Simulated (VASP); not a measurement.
# TlCl (Pm-3m) in VASP: further runs

The runs below take TlCl through single point, with LDA, r2SCAN.

Program: VASP 6.6.1. These are calculated values, not measurements. Logs are shortened: lines on timing, memory, paths and dates and some standing lists are left out, and cuts for length are marked.

**1. The cell of the first run**

Symmetry: Pm-3m, No. 221, cubic system. Conventional cell: a = 3.834 Å, b = 3.834 Å, c = 3.834 Å, α = 90.00°, β = 90.00°, γ = 90.00°. Within 4.4 Å of Tl (site symmetry m-3m) lie 8 Cl at 3.32 Å and 6 Tl at 3.83 Å. Cl (site symmetry m-3m) has 8 Tl at 3.32 Å and 6 Cl at 3.83 Å within 4.4 Å.

**2. Single point, LDA**

INCAR

```
ALGO = Normal
EDIFF = 1E-6
ENCUT = 500
GGA_COMPAT = F
ISIF = 2
ISMEAR = 0
LASPH = T
LCHARG = T
LELF = T
LREAL = F
LUSENCCL = F
LVHAR = T
LWAVE = F
NBANDS = 17
NELM = 120
PREC = Accurate
SIGMA = 0.01
```

KPOINTS

```
k-points
0
Gamma
  4 4 4
```

POSCAR

```
TlCl
1.0
    3.8340000000      0.0000000000      0.0000000000
    0.0000000000      3.8340000000      0.0000000000
    0.0000000000      0.0000000000      3.8340000000
Tl Cl
1 1
Direct
    0.0000000000      0.0000000000      0.0000000000
    0.5000000000      0.5000000000      0.5000000000
```

Potentials or basis: VASP PAW LDA potentials, release 64 (Tl_d, Cl).

On the command line:

```bash
cat potpaw_LDA.64/Tl_d/POTCAR potpaw_LDA.64/Cl/POTCAR > POTCAR
mpirun -np 1 vasp_std > vasp.out
```

OUTCAR:

```text
EDIFF = 1E-6
   ENCUT = 500
   ISIF = 2
   ISMEAR = 0
   LASPH = T
   LREAL = F
   NELM = 120
   PREC = Accurate

 ion  position               nearest neighbor table
   1  0.000  0.000  0.000-   2 3.32   2 3.32   2 3.32   2 3.32   2 3.32   2 3.32   2 3.32   2 3.32

   2  0.500  0.500  0.500-   1 3.32   1 3.32   1 3.32   1 3.32   1 3.32   1 3.32   1 3.32   1 3.32

  LATTYP: Found a simple cubic cell.
 ALAT       =     3.8340000000

  Lattice vectors:

 A1 = (   3.8340000000,   0.0000000000,   0.0000000000)
 A2 = (   0.0000000000,   3.8340000000,   0.0000000000)
 A3 = (   0.0000000000,   0.0000000000,   3.8340000000)

Analysis of symmetry for initial positions (statically):
=====================================================================
 Subroutine PRICEL returns:
 Original cell was already a primitive cell.

 Routine SETGRP: Setting up the symmetry group for a
 simple cubic supercell.

 Subroutine GETGRP returns: Found 48 space group operations
 (whereof 48 operations were pure point group operations)
 out of a pool of 48 trial point group operations.

The static configuration has the point symmetry O_h .

Analysis of symmetry for dynamics (positions and initial velocities):
=====================================================================
 Subroutine PRICEL returns:
 Original cell was already a primitive cell.

 Routine SETGRP: Setting up the symmetry group for a
 simple cubic supercell.

 Subroutine GETGRP returns: Found 48 space group operations
 (whereof 48 operations were pure point group operations)
 out of a pool of 48 trial point group operations.

The dynamic configuration has the point symmetry O_h .

 Subroutine INISYM returns: Found 48 space group operations
 (whereof 48 operations are pure point group operations),
 and found     1 'primitive' translations

----------------------------------------------------------------------------------------

                                     Primitive cell

  volume of cell :      56.3581

  direct lattice vectors                    reciprocal lattice vectors
     3.834000000  0.000000000  0.000000000     0.260824204  0.000000000  0.000000000
     0.000000000  3.834000000  0.000000000     0.000000000  0.260824204  0.000000000
     0.000000000  0.000000000  3.834000000     0.000000000  0.000000000  0.260824204

[... 64 lines left out ...]
   LSORBIT =      F    spin-orbit coupling
   LASPH  =      T    aspherical Exc in radial PAW
   ENCUT  =  500.0 eV  36.75 Ry    6.06 a.u.   6.99  6.99  6.99*2*pi/ulx,y,z
   NELM   =    120;   NELMIN=  2; NELMDL= -5     # of ELM steps
   EDIFF  = 0.1E-05   stopping-criterion for ELM
   LREAL  =      F    real-space projection
   EDIFFG = 0.1E-04   stopping-criterion for IOM
   NSW    =      0    number of steps for IOM
   IBRION =     -1    ionic relax: 0-MD 1-quasi-New 2-CG
   NFREE  =      0    steps in history (QN), initial steepest desc. (CG)
   ISIF   =      2    stress and relaxation
   ISYM   =      2    0-nonsym 1-usesym 2-fastsym
   POTIM  = 0.5000    time-step for ionic-motion
   TEBEG  =    0.0;   TEEND  =   0.0 temperature during run
   PSTRESS=    0.0 pullay stress
   NELECT =      20.0000    total number of electrons
   NUPDOWN=      -1.0000    fix difference up-down
   EMIN   =  10.00;   EMAX   =-10.00  energy-range for DOS
   EFERMI =   0.00;   METHOD = LEGACY
   ISMEAR =     0;   SIGMA  =   0.01  broadening in eV -4-tet -1-fermi 0-gaus
   EFERMI_NEDOS =   21; number of points for ismear=-14 and -15
   IALGO  =     38    algorithm
   IMIX   =      4    mixing-type and parameters
     AMIX     =   0.40;   BMIX     =  1.00
     AMIX_MAG =   1.60;   BMIX_MAG =  1.00
  volume/ion in A,a.u.               =      28.18       190.16
  Fermi-wavevector in a.u.,A,eV,Ry     =   1.159043  2.190273 18.277790  1.343380
  Thomas-Fermi vector in A             =   2.295639
   LORBIT       =      0    0 simple, 1 ext, 2 COOP (PROOUT), +10 PAW based schemes
   GGA     = CA    functional components
   LHFCALC =     F    Hartree Fock is set to
   AEXX    =    0.0000 exact exchange contribution
   IVDW    =     0    specifies the selected vdW correction
   LEPSILON=     F    determine dielectric tensor
   LRPA    =     F    only Hartree local field effects (RPA)
 non-spin polarized calculation
 Gauss-broadening in eV      SIGMA  =   0.01
  energy-cutoff  :      500.00
  volume of cell :       56.36
 maximum number of plane-waves:      1472
 NGX is ok and might be reduce to    28
   NGX = 13   NGY = 13   NGZ = 13

 number of electron      19.9999991 magnetization

 Free energy of the ion-electron system (eV)
  ---------------------------------------------------
  ext. energy  EPLUGINS =         0.00000000
  ---------------------------------------------------
  free energy    TOTEN  =        -6.93445831 eV

  energy without entropy =       -6.93445831  energy(sigma->0) =       -6.93445831

 E-fermi :   2.6063     XC(G=0):  -9.5947

 val. band max:        2.4811148536   @ k =   0.5000   0.0000   0.0000
 cond. band min:       4.3173780851   @ k =   0.5000   0.0000   0.0000
 fundamental gap:      1.8362632314
 Fermi energy:         2.6063185600

 k-point     1 :       0.0000    0.0000    0.0000
  band No.  band energies     occupation
      1     -11.2043      2.00000
      2      -7.4584      2.00000
      3      -7.4584      2.00000
      4      -7.2089      2.00000
      5      -7.2089      2.00000
      6      -7.2089      2.00000
[... 177 lines left out ...]
      4      -7.3990      2.00000
      5      -7.1320      2.00000
      6      -7.1320      2.00000
[... 9 lines left out ...]
     16      15.0567      0.00000
     17      19.2659      0.00000

------------------------ aborting loop because EDIFF is reached ----------------------------------------

  FORCE on cell =-STRESS in cart. coord.  units (eV):
  Direction    XX          YY          ZZ          XY          YZ          ZX
  --------------------------------------------------------------------------------------
  -------------------------------------------------------------------------------------
  Total       -1.0780210     -1.0780210     -1.0780210      0.0000000      0.0000000     -0.0000000
  in kB      -30.6465412    -30.6465412    -30.6465412      0.0000000      0.0000000     -0.0000000
  external PRESSURE =     -30.6465412 kB  Pullay stress =       0.0000000 kB

 VOLUME and BASIS-vectors are now :
 -----------------------------------------------------------------------------
  energy-cutoff  :      500.00
  volume of cell :       56.36
      direct lattice vectors                 reciprocal lattice vectors
     3.834000000  0.000000000  0.000000000     0.260824204  0.000000000  0.000000000
     0.000000000  3.834000000  0.000000000     0.000000000  0.260824204  0.000000000
     0.000000000  0.000000000  3.834000000     0.000000000  0.000000000  0.260824204

 POSITION                                       TOTAL-FORCE (eV/Angst)
 -----------------------------------------------------------------------------------
      0.00000      0.00000      0.00000         0.000000      0.000000      0.000000
      1.91700      1.91700      1.91700         0.000000      0.000000      0.000000
 -----------------------------------------------------------------------------------
    total drift:                                0.000000      0.000000      0.000000

  FREE ENERGIE OF THE ION-ELECTRON SYSTEM (eV)
  ---------------------------------------------------
  free  energy   TOTEN  =        -6.9344583105 eV

  energy  without entropy=       -6.9344583105  energy(sigma->0) =       -6.93445831
```

OSZICAR:

```text
N       E                     dE             d eps       ncg     rms          rms(c)
DAV:   1     0.996960936067E+02    0.99696E+02   -0.97528E+03   348   0.101E+03
DAV:   2    -0.340403974666E+01   -0.10310E+03   -0.99503E+02   437   0.228E+02
DAV:   3    -0.727617676722E+01   -0.38721E+01   -0.38601E+01   392   0.398E+01
DAV:   4    -0.730656217189E+01   -0.30385E-01   -0.30383E-01   452   0.401E+00
DAV:   5    -0.730697729954E+01   -0.41513E-03   -0.41512E-03   412   0.443E-01    0.314E+00
DAV:   6    -0.697047164510E+01    0.33651E+00   -0.60983E-01   391   0.408E+00    0.206E+00
DAV:   7    -0.694098535946E+01    0.29486E-01   -0.83437E-02   372   0.137E+00    0.122E+00
DAV:   8    -0.693468737833E+01    0.62980E-02   -0.16123E-02   375   0.795E-01    0.263E-01
DAV:   9    -0.693443104581E+01    0.25633E-03   -0.13270E-03   403   0.179E-01    0.113E-01
DAV:  10    -0.693445822410E+01   -0.27178E-04   -0.98359E-05   353   0.561E-02    0.239E-02
DAV:  11    -0.693445831054E+01   -0.86439E-07   -0.89225E-06   378   0.156E-02
   1 F= -.69344583E+01 E0= -.69344583E+01  d E =-.220040E-71
```

It took 10 s on 1 × NVIDIA H100 80GB with 1 thread of AMD EPYC 7R13 (Zen 3), shared host; peak memory 1.3 GiB.

What came out:

- Free energy: -6.9345 eV
- Pressure: -3.1 GPa
- Band gap on the k mesh: 1.84 eV

Caveat: the cell stands under tension; spin-orbit coupling is left out, which moves the levels of the heavy elements.

**3. Single point, r2SCAN**

POSCAR is that of step 2.

INCAR.step1

```
ALGO     = Normal         # electronic algorithm
EDIFF    = 1E-5           # SCF threshold, eV
ENCUT    = 550            # plane-wave cutoff, eV
GGA      = PE             # functional
GGA_COMPAT= F            
ISMEAR   = 0              # smearing method
LASPH    = T              # aspherical terms in the spheres
LCHARG   = F              # write CHGCAR
LREAL    = F              # projectors in reciprocal space
LUSENCCL = F            
LWAVE    = T              # write WAVECAR
NBANDS   = 17             # bands
NELM     = 120            # most SCF steps
PREC     = Accurate       # precision mode
SIGMA    = 0.01           # smearing width, eV
```

INCAR.step2

```
ALGO     = Normal         # electronic algorithm
EDIFF    = 1E-6           # SCF threshold, eV
ENCUT    = 550            # plane-wave cutoff, eV
GGA_COMPAT= F            
ISIF     = 2              # what is computed and relaxed
ISMEAR   = 0              # smearing method
ISTART   = 1            
LASPH    = T              # aspherical terms in the spheres
LCHARG   = F              # write CHGCAR
LMIXTAU  = T            
LREAL    = F              # projectors in reciprocal space
LUSENCCL = F            
LWAVE    = F              # write WAVECAR
METAGGA  = R2SCAN         # meta-GGA
NBANDS   = 17             # bands
NELM     = 120            # most SCF steps
PREC     = Accurate       # precision mode
SIGMA    = 0.01           # smearing width, eV
```

KPOINTS is that of step 2.

Potentials or basis: VASP PAW PBE potentials, release 64 (Tl_d, Cl).

On the command line:

```bash
cat potpaw_PBE.64/Tl_d/POTCAR potpaw_PBE.64/Cl/POTCAR > POTCAR
cp INCAR.step1 INCAR
mpirun -np 1 vasp_std > vasp.out
cp INCAR.step2 INCAR
mpirun -np 1 vasp_std > vasp.out
```

Wall time 34 s (1 × NVIDIA H100 80GB with 1 thread of AMD EPYC 7R13 (Zen 3), shared host); peak memory 1.3 GiB.

The run converged. Its results:

* Free energy: -61.5441 eV
* Pressure: 0.1 GPa
* Band gap on the k mesh: 2.50 eV

Levels at points of the mesh, in eV from the valence-band top:
```csv
k point,band 6,band 7,band 8,band 9,band 10,band 11,band 12,band 13,band 14,band 15
"(0.00, 0.00, 0.00)",-10.03,-4.51,-1.61,-1.61,-1.61,8.34,8.34,8.34,8.37,8.37
"(0.50, 0.00, 0.00)",-10.03,-5.51,-1.18,-1.18,0.00,2.50,7.05,7.05,9.34,12.19
"(0.50, 0.50, 0.00)",-9.97,-3.33,-3.06,-3.06,-1.13,5.30,5.30,8.97,9.06,12.09
"(0.50, 0.50, 0.50)",-9.97,-2.13,-2.12,-2.12,-2.12,2.91,2.91,2.91,13.73,13.73
```

Caveat: the PAW data sets were made with another functional, which shifts forces and pressure a little; spin-orbit coupling is left out, which moves the levels of the heavy elements. A k mesh can miss the band edges.
